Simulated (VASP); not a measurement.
# NaTl (Fd-3m) in VASP: further runs

Runs on NaTl. Level: PBEsol. Tasks: electric field gradients.

Everything below comes from runs of VASP 6.6.1. Logs are shortened: lines on timing, memory, paths and dates and some standing lists are left out, and cuts for length are marked.

## (1) The cell of the first run

Symmetry: Fd-3m, No. 227, cubic system. The conventional cell has a = 7.420 Å, b = 7.420 Å, c = 7.420 Å, α = 90.00°, β = 90.00°, γ = 90.00°. Within 4.2 Å of Na (site symmetry -43m) lie 4 Na at 3.21 Å and 10 Tl at 3.21 to 3.71 Å. Tl (site symmetry -43m) has 10 Na at 3.21 to 3.71 Å and 4 Tl at 3.21 Å within 4.2 Å.

## (2) Electric field gradients, PBEsol (25.54 Å³/atom)

The input, INCAR:

```
SYSTEM = NaTl
ALGO = Normal ; EDIFF = 1E-8
ENCUT = 520 ; GGA = PS
ISIF = 2 ; ISMEAR = -1
LASPH = .TRUE. ; LCHARG = .FALSE.
LEFG = .TRUE. ; LREAL = .FALSE.
LWAVE = .FALSE. ; NBANDS = 28
NELM = 80 ; PREC = Accurate
SIGMA = 0.05
```

The input, KPOINTS:

```
k-points
0
G
  10 10 10
  0 0 0
```

The input, POSCAR:

```
NaTl
1.0
    0.0000000000      3.7102301171      3.7102301171
    3.7102301171      0.0000000000      3.7102301171
    3.7102301171      3.7102301171      0.0000000000
Na Tl
2 2
Direct
    0.5000000000      0.5000000000      0.5000000000
    0.7500000000      0.7500000000      0.7500000000
    0.0000000000      0.0000000000      0.0000000000
    0.2500000000      0.2500000000      0.2500000000
```

Potentials or basis: VASP PAW PBE potentials, release 64 (Na_pv, Tl_d).

Run with:

```console
$ cat potpaw_PBE.64/Na_pv/POTCAR potpaw_PBE.64/Tl_d/POTCAR > POTCAR
$ mpirun -np 1 vasp_std > vasp.out
```

OUTCAR:

```text
SYSTEM = NaTl
   EDIFF = 1E-8
   ENCUT = 520
   GGA = PS
   ISIF = 2
   ISMEAR = -1
   LASPH = .TRUE.
   LREAL = .FALSE.
   NELM = 80
   PREC = Accurate

 ion  position               nearest neighbor table
   1  0.500  0.500  0.500-   4 3.21   4 3.21   4 3.21   4 3.21
   2  0.750  0.750  0.750-   3 3.21   3 3.21   3 3.21   3 3.21
   3  0.000  0.000  0.000-   2 3.21   2 3.21   2 3.21   2 3.21   4 3.21   4 3.21   4 3.21   4 3.21

   4  0.250  0.250  0.250-   3 3.21   3 3.21   3 3.21   1 3.21   3 3.21   1 3.21   1 3.21   1 3.21

  LATTYP: Found a face centered cubic cell.
 ALAT       =     7.4204602342

  Lattice vectors:

 A1 = (   0.0000000000,   3.7102301171,   3.7102301171)
 A2 = (   3.7102301171,   0.0000000000,   3.7102301171)
 A3 = (   3.7102301171,   3.7102301171,   0.0000000000)

Analysis of symmetry for initial positions (statically):
=====================================================================
 Subroutine PRICEL returns:
 Original cell was already a primitive cell.

 Routine SETGRP: Setting up the symmetry group for a
 face centered cubic supercell.

 Subroutine GETGRP returns: Found 48 space group operations
 (whereof 24 operations were pure point group operations)
 out of a pool of 48 trial point group operations.

The static configuration has the point symmetry T_d .
 The point group associated with its full space group is O_h .

Analysis of symmetry for dynamics (positions and initial velocities):
=====================================================================
 Subroutine PRICEL returns:
 Original cell was already a primitive cell.

 Routine SETGRP: Setting up the symmetry group for a
 face centered cubic supercell.

 Subroutine GETGRP returns: Found 48 space group operations
 (whereof 24 operations were pure point group operations)
 out of a pool of 48 trial point group operations.

The dynamic configuration has the point symmetry T_d .
 The point group associated with its full space group is O_h .

 Subroutine INISYM returns: Found 48 space group operations
 (whereof 24 operations are pure point group operations),
 and found     1 'primitive' translations

----------------------------------------------------------------------------------------

                                     Primitive cell

  volume of cell :     102.1486

  direct lattice vectors                    reciprocal lattice vectors
     0.000000000  3.710230117  3.710230117    -0.134762531  0.134762531  0.134762531
     3.710230117  0.000000000  3.710230117     0.134762531 -0.134762531  0.134762531
     3.710230117  3.710230117  0.000000000     0.134762531  0.134762531 -0.134762531

  length of vectors
     5.247057751  5.247057751  5.247057751     0.233415550  0.233415550  0.233415550

  position of ions in fractional coordinates (direct lattice)
     0.500000000  0.500000000  0.500000000
     0.750000000  0.750000000  0.750000000
     0.000000000  0.000000000  0.000000000
     0.250000000  0.250000000  0.250000000

  ion indices of the primitive-cell ions
   primitive index   ion index
                 1           1
                 2           2
                 3           3
                 4           4

----------------------------------------------------------------------------------------

 KPOINTS: k-points

Automatic generation of k-mesh.
 Grid dimensions read from file:
 generate k-points for:   10   10   10

 Generating k-lattice:

  Cartesian coordinates                     Fractional coordinates (reciprocal lattice)
    -0.013476253  0.013476253  0.013476253     0.100000000  0.000000000  0.000000000
     0.013476253 -0.013476253  0.013476253     0.000000000  0.100000000  0.000000000
     0.013476253  0.013476253 -0.013476253     0.000000000  0.000000000  0.100000000

  Length of vectors
     0.023341555  0.023341555  0.023341555

  Shift w.r.t. Gamma in fractional coordinates (k-lattice)
     0.000000000  0.000000000  0.000000000

 Subroutine IBZKPT returns following result:
 ===========================================

 Found     47 irreducible k-points:

 Following reciprocal coordinates:
            Coordinates               Weight
  0.000000  0.000000  0.000000      1.000000
  0.100000  0.000000  0.000000      8.000000
  0.200000  0.000000  0.000000      8.000000
  0.300000  0.000000  0.000000      8.000000
  0.400000  0.000000  0.000000      8.000000
  0.500000  0.000000  0.000000      4.000000
[... 16 lines left out ...]
  0.300000  0.300000  0.000000      6.000000
  0.400000  0.300000  0.000000     24.000000
 [... further k-points ...]
   k-points           NKPTS =     47   k-points in BZ     NKDIM =     47   number of bands    NBANDS=     28
   number of dos      NEDOS =    301   number of ions     NIONS =      4
   total plane-waves  NPLWV =  64000
   dimension x,y,z NGX =    40 NGY =   40 NGZ =   40
   dimension x,y,z NGXF=    80 NGYF=   80 NGZF=   80
   ions per type =               2   2
   NGX,Y,Z   is equivalent  to a cutoff of  12.67, 12.67, 12.67 a.u.
   NGXF,Y,Z  is equivalent  to a cutoff of  25.35, 25.35, 25.35 a.u.
 SYSTEM =  NaTl
   PREC   = accura    normal or accurate (medium, high low for compatibility)
   ISTART =      0    job   : 0-new  1-cont  2-samecut
   ICHARG =      2    charge: 1-file 2-atom 10-const
   ISPIN  =      1    spin polarized calculation?
   LNONCOLLINEAR =      F non collinear calculations
   LSORBIT =      F    spin-orbit coupling
   LASPH  =      T    aspherical Exc in radial PAW
   ENCUT  =  520.0 eV  38.22 Ry    6.18 a.u.   9.76  9.76  9.76*2*pi/ulx,y,z
   NELM   =     80;   NELMIN=  2; NELMDL= -5     # of ELM steps
   EDIFF  = 0.1E-07   stopping-criterion for ELM
   LREAL  =      F    real-space projection
   EDIFFG = 0.1E-06   stopping-criterion for IOM
   NSW    =      0    number of steps for IOM
   IBRION =     -1    ionic relax: 0-MD 1-quasi-New 2-CG
   NFREE  =      0    steps in history (QN), initial steepest desc. (CG)
   ISIF   =      2    stress and relaxation
   ISYM   =      2    0-nonsym 1-usesym 2-fastsym
   POTIM  = 0.5000    time-step for ionic-motion
   TEBEG  =    0.0;   TEEND  =   0.0 temperature during run
   PSTRESS=    0.0 pullay stress
   NELECT =      40.0000    total number of electrons
   NUPDOWN=      -1.0000    fix difference up-down
   EMIN   =  10.00;   EMAX   =-10.00  energy-range for DOS
   EFERMI =   0.00;   METHOD = LEGACY
   ISMEAR =    -1;   SIGMA  =   0.05  broadening in eV -4-tet -1-fermi 0-gaus
   EFERMI_NEDOS =   21; number of points for ismear=-14 and -15
   IALGO  =     38    algorithm
   IMIX   =      4    mixing-type and parameters
     AMIX     =   0.40;   BMIX     =  1.00
     AMIX_MAG =   1.60;   BMIX_MAG =  1.00
  volume/ion in A,a.u.               =      25.54       172.33
  Fermi-wavevector in a.u.,A,eV,Ry     =   1.197707  2.263338 19.517591  1.434502
  Thomas-Fermi vector in A             =   2.333615
   LORBIT       =      0    0 simple, 1 ext, 2 COOP (PROOUT), +10 PAW based schemes
   GGA     = PS    functional components
   LHFCALC =     F    Hartree Fock is set to
   AEXX    =    0.0000 exact exchange contribution
   IVDW    =     0    specifies the selected vdW correction
   LEPSILON=     F    determine dielectric tensor
   LRPA    =     F    only Hartree local field effects (RPA)
 non-spin polarized calculation
  energy-cutoff  :      520.00
  volume of cell :      102.15
 maximum number of plane-waves:      2778
   NGX = 19   NGY = 19   NGZ = 19

 number of electron      40.0000020 magnetization

 Free energy of the ion-electron system (eV)
  ---------------------------------------------------
  ext. energy  EPLUGINS =         0.00000000
  ---------------------------------------------------
  free energy    TOTEN  =        -8.58620075 eV

  energy without entropy =       -8.57742902  energy(sigma->0) =       -8.58181488

 E-fermi :   4.6663     XC(G=0):  -9.2683

 val. band max:        4.6568346541   @ k =  -0.4000   0.4000   0.0000
 cond. band min:       4.7333425379   @ k =  -0.4000   0.1000   0.0000
 fundamental gap:      0.0765078838
 Fermi energy:         4.6663332790

 k-point     1 :       0.0000    0.0000    0.0000
  band No.  band energies     occupation
      1     -20.2040      2.00000
      2     -20.2040      2.00000
      3     -20.2040      2.00000
      4     -20.1618      2.00000
      5     -20.1618      2.00000
      6     -20.1618      2.00000
[... 20 lines left out ...]
     27       9.5021      0.00000
     28       9.5021      0.00000

 k-point     2 :       0.1000    0.0000    0.0000
  band No.  band energies     occupation
      1     -20.2046      2.00000
      2     -20.2046      2.00000
      3     -20.2040      2.00000
      4     -20.1619      2.00000
      5     -20.1613      2.00000
      6     -20.1613      2.00000
[... 20 lines left out ...]
     27       9.1955      0.00000
     28       9.4031      0.00000

 k-point     3 :       0.2000    0.0000    0.0000
  band No.  band energies     occupation
      1     -20.2059      2.00000
      2     -20.2059      2.00000
      3     -20.2042      2.00000
      4     -20.1623      2.00000
      5     -20.1599      2.00000
      6     -20.1599      2.00000
[... 20 lines left out ...]
     27       8.9983      0.00000
     28       9.9191      0.00000

 k-point     4 :       0.3000    0.0000    0.0000
  band No.  band energies     occupation
      1     -20.2075      2.00000
      2     -20.2075      2.00000
      3     -20.2044      2.00000
      4     -20.1626      2.00000
      5     -20.1584      2.00000
      6     -20.1584      2.00000
[... 578 lines left out ...]
     27      10.6024      0.00000
     28      11.5264      0.00000

 k-point    23 :       0.3000    0.3000    0.0000
  band No.  band energies     occupation
      1     -20.2112      2.00000
      2     -20.2112      2.00000
      3     -20.1959      2.00000
      4     -20.1713      2.00000
      5     -20.1549      2.00000
      6     -20.1549      2.00000
[... 20 lines left out ...]
     27      11.1413      0.00000
     28      11.1413      0.00000

 k-point    24 :       0.4000    0.3000    0.0000
  band No.  band energies     occupation
      1     -20.2128      2.00000
      2     -20.2123      2.00000
      3     -20.1934      2.00000
      4     -20.1739      2.00000
      5     -20.1538      2.00000
      6     -20.1535      2.00000
[... 20 lines left out ...]
     27      11.4054      0.00000
     28      12.0927      0.00000

 [... further k-points ...]

------------------------ aborting loop because EDIFF is reached ----------------------------------------

  FORCE on cell =-STRESS in cart. coord.  units (eV):
  Direction    XX          YY          ZZ          XY          YZ          ZX
  --------------------------------------------------------------------------------------
  -------------------------------------------------------------------------------------
  Total        0.3631334      0.3631334      0.3631334      0.0000000      0.0000000      0.0000000
  in kB        5.6956622      5.6956622      5.6956622      0.0000000      0.0000000      0.0000000
  external PRESSURE =       5.6956622 kB  Pullay stress =       0.0000000 kB

 VOLUME and BASIS-vectors are now :
 -----------------------------------------------------------------------------
  energy-cutoff  :      520.00
  volume of cell :      102.15
      direct lattice vectors                 reciprocal lattice vectors
     0.000000000  3.710230117  3.710230117    -0.134762531  0.134762531  0.134762531
     3.710230117  0.000000000  3.710230117     0.134762531 -0.134762531  0.134762531
     3.710230117  3.710230117  0.000000000     0.134762531  0.134762531 -0.134762531

 POSITION                                       TOTAL-FORCE (eV/Angst)
 -----------------------------------------------------------------------------------
      3.71023      3.71023      3.71023        -0.000000      0.000000      0.000000
      5.56535      5.56535      5.56535         0.000000     -0.000000      0.000000
      0.00000      0.00000      0.00000         0.000000      0.000000     -0.000000
      1.85512      1.85512      1.85512         0.000000      0.000000     -0.000000
 -----------------------------------------------------------------------------------
    total drift:                               -0.000000      0.000000      0.000000

  FREE ENERGIE OF THE ION-ELECTRON SYSTEM (eV)
  ---------------------------------------------------
  free  energy   TOTEN  =        -8.5862007455 eV

  energy  without entropy=       -8.5774290203  energy(sigma->0) =       -8.58181488

 Electric field gradients (V/A^2)
---------------------------------------------------------------------
 ion       V_xx      V_yy      V_zz      V_xy      V_xz      V_yz
---------------------------------------------------------------------
   1       0.000    -0.000     0.000    -0.000    -0.000    -0.000
   2       0.000    -0.000     0.000    -0.000    -0.000    -0.000
   3       0.000    -0.000     0.000    -0.001    -0.001    -0.001
   4      -0.000    -0.000     0.000    -0.001    -0.001    -0.001
---------------------------------------------------------------------

 Electric field gradients after diagonalization (V/A^2)
 (convention: |V_zz| > |V_xx| > |V_yy|)
----------------------------------------------------------------------
 ion       V_xx      V_yy      V_zz     asymmetry (V_yy - V_xx)/ V_zz
----------------------------------------------------------------------
   1       0.000     0.000    -0.001       0.000
   2       0.000     0.000    -0.001       0.000
   3       0.001     0.001    -0.003       0.000
   4       0.001     0.001    -0.003       0.000
----------------------------------------------------------------------

           NMR quadrupolar parameters

 Cq : quadrupolar parameter    Cq=e*Q*V_zz/h
 eta: asymmetry parameters     (V_yy - V_xx)/ V_zz
 Q  : nuclear electric quadrupole moment in mb (millibarn)
----------------------------------------------------------------------
 ion       Cq(MHz)       eta       Q (mb)
----------------------------------------------------------------------
   1      -0.000       0.000       1.000
   2      -0.000       0.000       1.000
   3      -0.000       0.000       1.000
   4      -0.000       0.000       1.000
----------------------------------------------------------------------
```

It took 2.4 min on 1 thread of Intel Xeon Platinum 8488C (Sapphire Rapids), shared host; peak memory 0.29 GiB.

Results:

| Property | Result |
| --- | --- |
| Free energy | -8.5862 eV |
| Pressure | 0.6 GPa |
| Band gap on the k mesh | zero (bands 20 and 21 overlap by 1.22 eV) |
| Largest electric field gradient by atom | under 0.05 V/Å² on every atom |

Levels at points of the mesh, in eV from the Fermi level:
| k point | band 18 | band 19 | band 20 | band 21 | band 22 | band 23 |
| --- | --- | --- | --- | --- | --- | --- |
| (0.00, 0.00, 0.00) | -2.76 | 0.82 | 0.82 | 0.82 | 1.69 | 1.69 |
| (0.50, 0.00, 0.00) | -5.71 | -1.27 | -0.40 | -0.40 | 2.29 | 2.29 |
| (0.50, 0.50, 0.00) | -6.66 | -1.68 | -1.68 | -0.16 | -0.16 | 6.20 |

Caveat: the PAW data sets were made with another functional, which shifts forces and pressure a little; spin-orbit coupling is left out, which moves the levels of the heavy elements.

[end of part 1 of 2]

The gap in the log of VASP goes by the Fermi energy; the results here count the filled bands.